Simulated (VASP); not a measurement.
# SbPb (Cmmm) in VASP: single point with r2SCAN

Aim: the single point of SbPb with r2SCAN.

Everything below comes from runs of VASP 6.6.1. Logs are shortened: lines on timing, memory, paths and dates and some standing lists are left out, and cuts for length are marked.

## Step 1: The cell of the first run

Symmetry: Cmmm, No. 65, orthorhombic system. The conventional cell has a = 4.152 Å, b = 5.361 Å, c = 5.453 Å, α = 90.00°, β = 90.00°, γ = 90.00°. Sb (site symmetry mmm) has 6 Sb at 3.39 to 4.15 Å and 8 Pb at 3.43 to 3.82 Å within 4.5 Å. Within 4.5 Å of Pb (site symmetry mmm) lie 6 Pb at 3.39 to 4.15 Å and 8 Sb at 3.43 to 3.82 Å.

## Step 2: Single point, r2SCAN

POSCAR reads:

```
SbPb
1.0
    2.0758210000     -2.6803290000      0.0000000000
    2.0758210000      2.6803290000      0.0000000000
    0.0000000000      0.0000000000      5.4534750000
Sb Pb
1 1
Direct
    0.5000000000      0.5000000000      0.5000000000
    0.0000000000      0.0000000000      0.0000000000
```

INCAR.step1 reads:

```
ALGO = Normal
EDIFF = 1E-4
ENCUT = 520
GGA = PE
ISMEAR = -1
LASPH = T
LCHARG = F
LREAL = F
LWAVE = T
NBANDS = 16
NELM = 60
PREC = Accurate
SIGMA = 0.1
```

INCAR.step2 reads:

```
ALGO = Normal
EDIFF = 1E-6
ENCUT = 520
ISIF = 2
ISMEAR = -1
ISTART = 1
LASPH = T
LCHARG = F
LMIXTAU = T
LREAL = F
LWAVE = F
METAGGA = R2SCAN
NBANDS = 16
NELM = 60
PREC = Accurate
SIGMA = 0.1
```

KPOINTS reads:

```
k-points
0
Gamma
  7 7 4
```

Potentials or basis: VASP PAW PBE potentials, release 64 (Sb, Pb_d).

Command:

```console
$ cat potpaw_PBE.64/Sb/POTCAR potpaw_PBE.64/Pb_d/POTCAR > POTCAR
$ cp INCAR.step1 INCAR
$ mpirun -np 1 vasp_std > vasp.out
$ cp INCAR.step2 INCAR
$ mpirun -np 1 vasp_std > vasp.out
```

OUTCAR:

```text
EDIFF = 1E-6
   ENCUT = 520
   ISIF = 2
   ISMEAR = -1
   ISTART = 1
   LASPH = T
   LREAL = F
   METAGGA = R2SCAN
   NELM = 60
   PREC = Accurate

 ion  position               nearest neighbor table
   1  0.500  0.500  0.500-   2 3.43   2 3.43   2 3.43   2 3.43   2 3.82   2 3.82   2 3.82   2 3.82

   2  0.000  0.000  0.000-   1 3.43   1 3.43   1 3.43   1 3.43   1 3.82   1 3.82   1 3.82   1 3.82

  LATTYP: Found a base centered orthorhombic cell.
 ALAT       =     4.1516420000
 B/A-ratio  =     1.2912139341
 C/A-ratio  =     1.3135706306

  Lattice vectors:

 A1 = (   2.0758210000,  -2.6803290000,   0.0000000000)
 A2 = (   2.0758210000,   2.6803290000,   0.0000000000)
 A3 = (   0.0000000000,   0.0000000000,   5.4534750000)

Analysis of symmetry for initial positions (statically):
=====================================================================
 Subroutine PRICEL returns:
 Original cell was already a primitive cell.

 Routine SETGRP: Setting up the symmetry group for a
 base centered orthorhombic supercell.

 Subroutine GETGRP returns: Found  8 space group operations
 (whereof  8 operations were pure point group operations)
 out of a pool of  8 trial point group operations.

The static configuration has the point symmetry D_2h.

Analysis of symmetry for dynamics (positions and initial velocities):
=====================================================================
 Subroutine PRICEL returns:
 Original cell was already a primitive cell.

 Routine SETGRP: Setting up the symmetry group for a
 base centered orthorhombic supercell.

 Subroutine GETGRP returns: Found  8 space group operations
 (whereof  8 operations were pure point group operations)
 out of a pool of  8 trial point group operations.

The dynamic configuration has the point symmetry D_2h.

 Subroutine INISYM returns: Found  8 space group operations
 (whereof  8 operations are pure point group operations),
 and found     1 'primitive' translations

----------------------------------------------------------------------------------------

                                     Primitive cell

  volume of cell :      60.6850

  direct lattice vectors                    reciprocal lattice vectors
     2.075821000 -2.680329000  0.000000000     0.240868553 -0.186544264  0.000000000
     2.075821000  2.680329000  0.000000000     0.240868553  0.186544264  0.000000000
     0.000000000  0.000000000  5.453475000     0.000000000  0.000000000  0.183369320

  length of vectors
     3.390161703  3.390161703  5.453475000     0.304657877  0.304657877  0.183369320

  position of ions in fractional coordinates (direct lattice)
     0.500000000  0.500000000  0.500000000
     0.000000000  0.000000000  0.000000000

  ion indices of the primitive-cell ions
   primitive index   ion index
                 1           1
                 2           2

----------------------------------------------------------------------------------------

 KPOINTS: k-points

Automatic generation of k-mesh.
 Grid dimensions read from file:
 generate k-points for:    7    7    4

 Generating k-lattice:

  Cartesian coordinates                     Fractional coordinates (reciprocal lattice)
     0.034409793 -0.026649181  0.000000000     0.142857143  0.000000000  0.000000000
     0.034409793  0.026649181  0.000000000     0.000000000  0.142857143  0.000000000
     0.000000000  0.000000000  0.045842330     0.000000000  0.000000000  0.250000000

  Length of vectors
     0.043522554  0.043522554  0.045842330

  Shift w.r.t. Gamma in fractional coordinates (k-lattice)
     0.000000000  0.000000000  0.000000000

 Subroutine IBZKPT returns following result:
 ===========================================

 Found     48 irreducible k-points:

 Following reciprocal coordinates:
            Coordinates               Weight
  0.000000  0.000000  0.000000      1.000000
  0.142857 -0.000000  0.000000      4.000000
  0.285714 -0.000000  0.000000      4.000000
  0.428571  0.000000  0.000000      4.000000
  0.142857  0.142857  0.000000      2.000000
  0.285714  0.142857  0.000000      4.000000
[... 16 lines left out ...]
  0.428571  0.142857  0.250000      8.000000
 -0.428571  0.142857  0.250000      8.000000
 [... further k-points ...]
   k-points           NKPTS =     48   k-points in BZ     NKDIM =     48   number of bands    NBANDS=     16
   number of dos      NEDOS =    301   number of ions     NIONS =      2
   total plane-waves  NPLWV =  32928
   dimension x,y,z NGX =    28 NGY =   28 NGZ =   42
   dimension x,y,z NGXF=    56 NGYF=   56 NGZF=   84
   ions per type =               1   1
   NGX,Y,Z   is equivalent  to a cutoff of  13.73, 13.73, 12.80 a.u.
   NGXF,Y,Z  is equivalent  to a cutoff of  27.46, 27.46, 25.61 a.u.
 SYSTEM =  unknown system
   PREC   = accura    normal or accurate (medium, high low for compatibility)
   ISTART =      1    job   : 0-new  1-cont  2-samecut
   ICHARG =      0    charge: 1-file 2-atom 10-const
   ISPIN  =      1    spin polarized calculation?
   LNONCOLLINEAR =      F non collinear calculations
   LSORBIT =      F    spin-orbit coupling
   LASPH  =      T    aspherical Exc in radial PAW
   ENCUT  =  520.0 eV  38.22 Ry    6.18 a.u.   6.30  6.30 10.14*2*pi/ulx,y,z
   NELM   =     60;   NELMIN=  2; NELMDL=  0     # of ELM steps
   EDIFF  = 0.1E-05   stopping-criterion for ELM
   LREAL  =      F    real-space projection
   EDIFFG = 0.1E-04   stopping-criterion for IOM
   NSW    =      0    number of steps for IOM
   IBRION =     -1    ionic relax: 0-MD 1-quasi-New 2-CG
   NFREE  =      0    steps in history (QN), initial steepest desc. (CG)
   ISIF   =      2    stress and relaxation
   ISYM   =      2    0-nonsym 1-usesym 2-fastsym
   POTIM  = 0.5000    time-step for ionic-motion
   TEBEG  =    0.0;   TEEND  =   0.0 temperature during run
   PSTRESS=    0.0 pullay stress
   NELECT =      19.0000    total number of electrons
   NUPDOWN=      -1.0000    fix difference up-down
   EMIN   =  10.00;   EMAX   =-10.00  energy-range for DOS
   EFERMI =   0.00;   METHOD = LEGACY
   ISMEAR =    -1;   SIGMA  =   0.10  broadening in eV -4-tet -1-fermi 0-gaus
   EFERMI_NEDOS =   21; number of points for ismear=-14 and -15
   IALGO  =     38    algorithm
   IMIX   =      4    mixing-type and parameters
     AMIX     =   0.40;   BMIX     =  1.00
     AMIX_MAG =   1.60;   BMIX_MAG =  1.00
  volume/ion in A,a.u.               =      30.34       204.76
  Fermi-wavevector in a.u.,A,eV,Ry     =   1.111644  2.100702 16.813421  1.235752
  Thomas-Fermi vector in A             =   2.248209
   LORBIT       =      0    0 simple, 1 ext, 2 COOP (PROOUT), +10 PAW based schemes
   METAGGA = R2SCAN    functional components
   LHFCALC =     F    Hartree Fock is set to
   AEXX    =    0.0000 exact exchange contribution
   IVDW    =     0    specifies the selected vdW correction
   LEPSILON=     F    determine dielectric tensor
   LRPA    =     F    only Hartree local field effects (RPA)
 non-spin polarized calculation
  energy-cutoff  :      520.00
  volume of cell :       60.68
 maximum number of plane-waves:      1652
 NGX is ok and might be reduce to    28
   NGX = 13   NGY = 13   NGZ = 21

 number of electron      18.9999995 magnetization

 Free energy of the ion-electron system (eV)
  ---------------------------------------------------
  ext. energy  EPLUGINS =         0.00000000
  ---------------------------------------------------
  free energy    TOTEN  =       -81.64476992 eV

  energy without entropy =      -81.59880307  energy(sigma->0) =      -81.62178649

 E-fermi :   7.2011     XC(G=0): -10.5299

 val. band max:        7.1873582025   @ k =   0.2857   0.1429   0.0000
 cond. band min:       7.2211616974   @ k =   0.1429   0.1429   0.2500
 fundamental gap:      0.0338034949
 Fermi energy:         7.2011086012

 k-point     1 :       0.0000    0.0000    0.0000
  band No.  band energies     occupation
      1     -10.9410      2.00000
      2     -10.8383      2.00000
      3     -10.6551      2.00000
      4     -10.6204      2.00000
      5     -10.6015      2.00000
      6      -5.3283      2.00000
[... 8 lines left out ...]
     15      14.2574      0.00000
     16      18.6633      0.00000

 k-point     2 :       0.1429   -0.0000    0.0000
  band No.  band energies     occupation
      1     -10.9111      2.00000
      2     -10.8051      2.00000
      3     -10.6724      2.00000
      4     -10.6295      2.00000
      5     -10.6118      2.00000
      6      -5.0303      2.00000
[... 8 lines left out ...]
     15      16.6785      0.00000
     16      17.2096      0.00000

 k-point     3 :       0.2857   -0.0000    0.0000
  band No.  band energies     occupation
      1     -10.8917      2.00000
      2     -10.7266      2.00000
      3     -10.6958      2.00000
      4     -10.6340      2.00000
      5     -10.6227      2.00000
      6      -4.1490      2.00000
[... 8 lines left out ...]
     15      17.1114      0.00000
     16      17.1334      0.00000

 k-point     4 :       0.4286    0.0000    0.0000
  band No.  band energies     occupation
      1     -10.8928      2.00000
      2     -10.7724      2.00000
      3     -10.6622      2.00000
      4     -10.6345      2.00000
      5     -10.5615      2.00000
      6      -2.7885      2.00000
[... 8 lines left out ...]
     15      17.6467      0.00000
     16      17.6931      0.00000
[... 324 lines left out ...]
 k-point    22 :       0.2857    0.1429    0.2500
  band No.  band energies     occupation
      1     -10.8287      2.00000
      2     -10.7329      2.00000
      3     -10.6863      2.00000
      4     -10.6611      2.00000
      5     -10.6353      2.00000
      6      -3.2739      2.00000
[... 8 lines left out ...]
     15      16.9593      0.00000
     16      18.3338      0.00000

 k-point    23 :       0.4286    0.1429    0.2500
  band No.  band energies     occupation
      1     -10.8290      2.00000
      2     -10.7728      2.00000
      3     -10.6743      2.00000
      4     -10.6595      2.00000
      5     -10.5655      2.00000
      6      -1.9668      2.00000
[... 8 lines left out ...]
     15      17.3407      0.00000
     16      17.8131      0.00000

 k-point    24 :      -0.4286    0.1429    0.2500
  band No.  band energies     occupation
      1     -10.8255      2.00000
      2     -10.7682      2.00000
      3     -10.6927      2.00000
      4     -10.6564      2.00000
      5     -10.5618      2.00000
      6      -2.6223      2.00000
[... 8 lines left out ...]
     15      16.1735      0.00000
     16      16.8654      0.00000

 [... further k-points ...]
[... 5 lines left out ...]
  --------------------------------------------------------------------------------------
  -------------------------------------------------------------------------------------
  Total       -0.4529821     -0.4842928     -0.3918434      0.0000000      0.0000000      0.0000000
  in kB      -11.9594242    -12.7860760    -10.3452693      0.0000000      0.0000000      0.0000000
  external PRESSURE =     -11.6969232 kB  Pullay stress =       0.0000000 kB

 VOLUME and BASIS-vectors are now :
 -----------------------------------------------------------------------------
  energy-cutoff  :      520.00
  volume of cell :       60.68
      direct lattice vectors                 reciprocal lattice vectors
     2.075821000 -2.680329000  0.000000000     0.240868553 -0.186544264  0.000000000
     2.075821000  2.680329000  0.000000000     0.240868553  0.186544264  0.000000000
     0.000000000  0.000000000  5.453475000     0.000000000  0.000000000  0.183369320

 POSITION                                       TOTAL-FORCE (eV/Angst)
 -----------------------------------------------------------------------------------
      2.07582      0.00000      2.72674        -0.000000      0.000000      0.000000
      0.00000      0.00000      0.00000         0.000000     -0.000000      0.000000
 -----------------------------------------------------------------------------------
    total drift:                                0.000000      0.000000     -0.000000

  FREE ENERGIE OF THE ION-ELECTRON SYSTEM (eV)
  ---------------------------------------------------
  free  energy   TOTEN  =       -81.6447699205 eV

  energy  without entropy=      -81.5988030683  energy(sigma->0) =      -81.62178649
```

Wall time 2.1 min (1 thread of Intel Xeon Platinum 8259CL at 2.50GHz (Skylake/Cascade Lake), shared host); peak memory 0.21 GiB.

What came out:

| Property | Result |
| --- | --- |
| Free energy | -81.6448 eV |
| Pressure | -1.2 GPa |
| Band gap on the k mesh | zero (an odd number of electrons rules out a gap without spin polarisation) |

Stress tensor (GPa, compression positive):
```
-1.20  0.00  0.00
 0.00 -1.28  0.00
 0.00  0.00 -1.03
```

Levels at points of the mesh, in eV from the Fermi level:
| k point | band 7 | band 8 | band 9 | band 10 | band 11 | band 12 |
| --- | --- | --- | --- | --- | --- | --- |
| (0.00, 0.00, 0.00) | -8.55 | -4.72 | 1.68 | 3.25 | 6.26 | 6.40 |
| (0.00, 0.00, 0.50) | -11.08 | -0.21 | 1.08 | 2.50 | 3.72 | 4.49 |

Caveat: the PAW data sets were made with another functional, which shifts forces and pressure a little; spin-orbit coupling is left out, which moves the levels of the heavy elements.
